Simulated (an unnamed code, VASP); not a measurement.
# Cross-check of HfS2 between VASP and the unnamed code, part 2 of 2

One calculation is typed for both programs; each brings its own data sets. How far apart do they land? Of the first pair: The two relaxations start from unlike cells of this crystal (the structure described is the unnamed code's start), so only their ends are compared.

VASP 6.6.1 and the unnamed code.

So far: Starting point; the unnamed code: relaxation of cell and atoms, RPBE; VASP: relaxation of cell and atoms, RPBE; Comparison.

## Step 5: unnamed code: zone-centre phonons, RPBE

Level of this step: the unnamed code beside VASP: Kohn-Sham DFT, plane waves, RPBE (unnamed code).

Second derivatives magnify differences that forces hide, and they need a tight electronic threshold.

The cell is taken from a series of runs on this material, whose earlier steps may have relaxed, scaled, displaced or heated it; both programs get it as it stands.

Input file input.yaml:

```yaml
crystal:
  lattice:
    - [3.6877153206, 0.0, 0.0]
    - [-1.8438576603, 3.1936551495, 0.0]
    - [0.0, 0.0, 7.5801288804]
  atoms:
    - { symbol: Hf, position: [0.0, 0.0, 0.0] }
    - { symbol: S, position: [0.6666666667, 0.3333333333, 0.8090240076] }
    - { symbol: S, position: [0.3333333333, 0.6666666667, 0.1909759924] }
kpoints:
  mp_grid: { grid: [9, 9, 4] }
hamiltonian:
  xc: rpbe
scf:
  occupations: { method: fixed }
output:
  eigenvalues: true
phonons:
  method: dfpt
  dielectric: true
  rigid_motions: translations
```

Run with:

```
dft run input.yaml --threads 8 --pin off --max-ram 14336MiB --backend cpu --events-out ev --progress --plain --runs-dir out
```

Numbers of over 12 decimals in the logs are rounded to 6 here.

Log:

```text
[...]
Crystal: 3 atoms, lattice volume = 89.273 Å³
Basis set: ecut = 420 eV, 1753 PW (Γ), exchange–correlation on 50×50×108 points (8 copies of the dense FFT grid, shifted against one another)
Bands: 23, of which v1, the nominal top of the filled ones, is band 19 counted from 1 (18 counted from 0)
Symmetry: 12 space group operations
k-points: 95 of 324 (irreducible under 2 space group operations, time reversal used)
[...]
optical modes at Γ + LO–TO along q̂ = [1.0000, 0.0000, 0.0000]:
      ω (cm⁻¹)  modes    IR ((D/Å)²/amu)
[...]
optical modes at Γ + LO–TO along q̂ = [0.0000, 1.0000, 0.0000]:
      ω (cm⁻¹)  modes    IR ((D/Å)²/amu)
[...]
optical modes at Γ + LO–TO along q̂ = [0.0000, 0.0000, 1.0000]:
      ω (cm⁻¹)  modes    IR ((D/Å)²/amu)
        135.31      2            43.0369
        244.46      2             0.0000
        308.49      1             0.5990
        308.76      1             0.0000
[key lines of the parts left out:]
SCF converged after 10 iterations
Free energy (F): -17549.661369 eV
Fermi energy:    5.148145 eV
```

The job ended after 19 s (8 threads of AMD EPYC 9R45 (Zen 5), shared host; peak memory 1.6 GiB).

## Step 6: VASP: zone-centre phonons, RPBE

The same cell, functional and mesh now go to VASP, with its own data sets.

Input file INCAR:

```
SYSTEM = HfS2
PREC = Accurate
ENCUT = 500
EDIFF = 1E-08
NELM = 120
ISMEAR = 0
SIGMA = 0.01
LREAL = .FALSE.
ALGO = Normal
GGA = RP
NBANDS = 17
LASPH = .TRUE.
LORBIT = 11
LWAVE = .FALSE.
LCHARG = .FALSE.
ISIF = 2
IBRION = 8
LEPSILON = .TRUE.
GGA_COMPAT = .FALSE.
EFERMI = MIDGAP
KPAR = 2
```

Input file POSCAR:

```
HfS2
1.0
    3.6877153206      0.0000000000      0.0000000000
   -1.8438576603      3.1936551495      0.0000000000
    0.0000000000      0.0000000000      7.5801288804
Hf S
1 2
Direct
    0.0000000000      0.0000000000      0.0000000000
    0.6666666667      0.3333333333      0.8090240076
    0.3333333333      0.6666666667      0.1909759924
```

Input file KPOINTS:

```
Automatic mesh
0
Gamma
9 9 4
0 0 0
```

PAW data sets: Hf_pv and S (PBE family, release 64).

Run with:

```
mpirun -np 2 vasp_std
```

Log:

```text
[banner, memory and clock lines left out]
running    2 mpi-ranks, on    1 nodes
[...]
[... a notice as in an earlier step ...]

 LDA part: xc-table for (Slater+PW92), standard interpolation
 POSCAR, INCAR and KPOINTS ok, starting setup
[...]
entering main loop
       N       E                     dE             d eps       ncg     rms          rms(c)
DAV:   1     0.955763483878E+02    0.95576E+02   -0.10446E+04  1518   0.107E+03
DAV:   2    -0.173722067742E+02   -0.11295E+03   -0.11041E+03  1924   0.229E+02
DAV:   3    -0.238573153098E+02   -0.64851E+01   -0.64643E+01  1949   0.491E+01
DAV:   4    -0.239560154017E+02   -0.98700E-01   -0.98630E-01  2116   0.687E+00
[...]
DAV:  16    -0.220001748354E+02   -0.14735E-07   -0.63537E-08  2020   0.147E-03    0.153E-03
DAV:  17    -0.220001748140E+02    0.21432E-07   -0.73725E-09  1297   0.542E-04    0.769E-04
DAV:  18    -0.220001748060E+02    0.80192E-08   -0.91471E-10   996   0.204E-04
   1 F= -.22000175E+02 E0= -.22000175E+02  d E =0.000000E+00
[...]
force on displaced ion       2 direction 1 :  -4.247  -0.001  -0.001
 Born effective charge ion    2 direction 1 :  -3.371   0.000   0.000
 Linear response progress:
  Degree of freedom:   4/  4
       N       E                     dE             d eps       ncg     rms          rms(c)
RMM:   1    -0.130035254801E+00   -0.13004E+00    0.17638E-02  3610   0.187E+00
RMM:   2    -0.128471739153E+00    0.15635E-02   -0.26163E-03  2435   0.314E-01    0.525E-01
RMM:   3    -0.128609671818E+00   -0.13793E-03   -0.42396E-04  2471   0.954E-02    0.285E-01
RMM:   4    -0.128886680968E+00   -0.27701E-03   -0.15794E-04  2650   0.515E-02    0.594E-02
RMM:   5    -0.128873986534E+00    0.12694E-04   -0.11863E-05  2563   0.185E-02    0.154E-02
RMM:   6    -0.128841577663E+00    0.32409E-04   -0.21761E-06  2536   0.639E-03    0.745E-03
RMM:   7    -0.128834712776E+00    0.68649E-05   -0.69600E-07  2605   0.346E-03    0.160E-03
RMM:   8    -0.128841805070E+00   -0.70923E-05   -0.32066E-07  2716   0.131E-03    0.613E-04
RMM:   9    -0.128841799795E+00    0.52748E-08   -0.42671E-08  2664   0.549E-04    0.238E-04
 first order change of Fermi-energy   0.12058E+00
 force on displaced ion       2 direction 3 :  -0.000   0.000  -9.517
 Born effective charge ion    2 direction 3 :  -0.000  -0.000  -0.555
 Born effective charges drift removed
 Linear response finished
```

Parts of OUTCAR (step 6):

```text
  Total       -0.2838895     -0.2838895     -0.2108055     -0.0000000      0.0000000      0.0000000
  in kB       -5.0949258     -5.0949258     -3.7832974     -0.0000000      0.0000000      0.0000000
  external PRESSURE =      -4.6577163 kB  Pullay stress =       0.0000000 kB

 POSITION                                       TOTAL-FORCE (eV/Angst)
 -----------------------------------------------------------------------------------
      0.00000      0.00000      0.00000        -0.000000      0.000000      0.000000
      1.84386      1.06455      6.13251        -0.000000      0.000000      0.069931
     -0.00000      2.12910      1.44762         0.000000     -0.000000     -0.069931
 -----------------------------------------------------------------------------------
    total drift:                               -0.000000      0.000000      0.000000

 MACROSCOPIC STATIC DIELECTRIC TENSOR (including local field effects in DFT)
 ------------------------------------------------------
           7.700064     0.000000     0.000000
           0.000000     7.700064    -0.000000
           0.000000     0.000000     2.610355
 ------------------------------------------------------

 MACROSCOPIC STATIC DIELECTRIC TENSOR IONIC CONTRIBUTION
 ------------------------------------------------------
          30.166146     0.000000    -0.000000
           0.000000    30.166146    -0.000000
          -0.000000    -0.000000     0.159865
 ------------------------------------------------------

[... 1 part as in an earlier step ...]

[... 1 further part left out ...]
```

The dielectric response converges more slowly with the mesh than energies do, so tensor and charges may still move on a finer one.

## Step 7: Comparison

What differs besides the data sets and the points named for the pairs above, as far as they apply: fixed occupations in the unnamed code, narrow Gaussian smearing in VASP; VASP's response is taken on the typed mesh, the unnamed code refines its own for the field response alone; the data sets hold 38 valence electrons in the unnamed code (on its default PAW (the set named soft_2) files) and 22 in VASP. Total energies have different zeros and are not compared.

The two programs side by side:

```tsv
quantity	unnamed code	VASP	difference
ε∞ xx	7.53	7.70	-2.14 %
ε∞ yy	7.53	7.70	-2.14 %
ε∞ zz	2.61	2.61	+0.06 %
Born charge of Hf1 (mean of the diagonal) (e)	4.79	4.84	-0.05
Born charge of S2 (mean of the diagonal) (e)	-2.40	-2.42	+0.03
optical mode 1 to 2 (cm⁻¹)	135.3	132.2	+2.36 %
optical mode 3 to 4 (cm⁻¹)	244.5	243.3	+0.49 %
optical mode 5 (cm⁻¹)	299.5	299.7	-0.09 %
optical mode 6 (cm⁻¹)	308.8	308.7	+0.01 %
```

Modes are paired by rising frequency, not by their patterns, so a pair may set unlike modes beside each other; they are those without the splitting of longitudinal modes.

## Step 8: Results

* difference in volume (relaxation of cell and atoms, RPBE): 2.3 %
* r.m.s. difference of the optical zone-centre modes, each program's sorted by frequency (zone-centre phonons, RPBE): 1.9 cm⁻¹
* difference in optical mode 1 to 2 (zone-centre phonons, RPBE): +2.4 %

The difference in volume is 2.3 % (relaxation of cell and atoms, RPBE), beyond the 1.2 % picked in this series as the mark of a large difference, as far as the stopping tolerances let one tell. The data sets hold unlike numbers of valence electrons (38 in the unnamed code and 22 in VASP), so part of the differences may come from the potentials. What causes the difference of the relaxation of cell and atoms, RPBE pair stays open here. Among the rows given in per cent, the largest difference of the zone-centre phonons, RPBE pair is in optical mode 1 to 2, +2.4 %. Such differences can come from data sets, numerical settings and the points named under the comparisons, not from the functional's error against experiment.

[Lines on the potential files, build, host, timing and source positions are cut from VASP's logs without a mark.]

[Logs are printed without paths, hosts, clocks, repeated set-up lines and the standing remarks that a program may print on its own settings, such as how far it seeks lower states.]

[Hosts, paths, dates, database ids (printed as entryN), source tags and the programs' standing remarks are cut or masked in the printed files.]

[VASP runs that did not converge can be left out without a line of their own.]
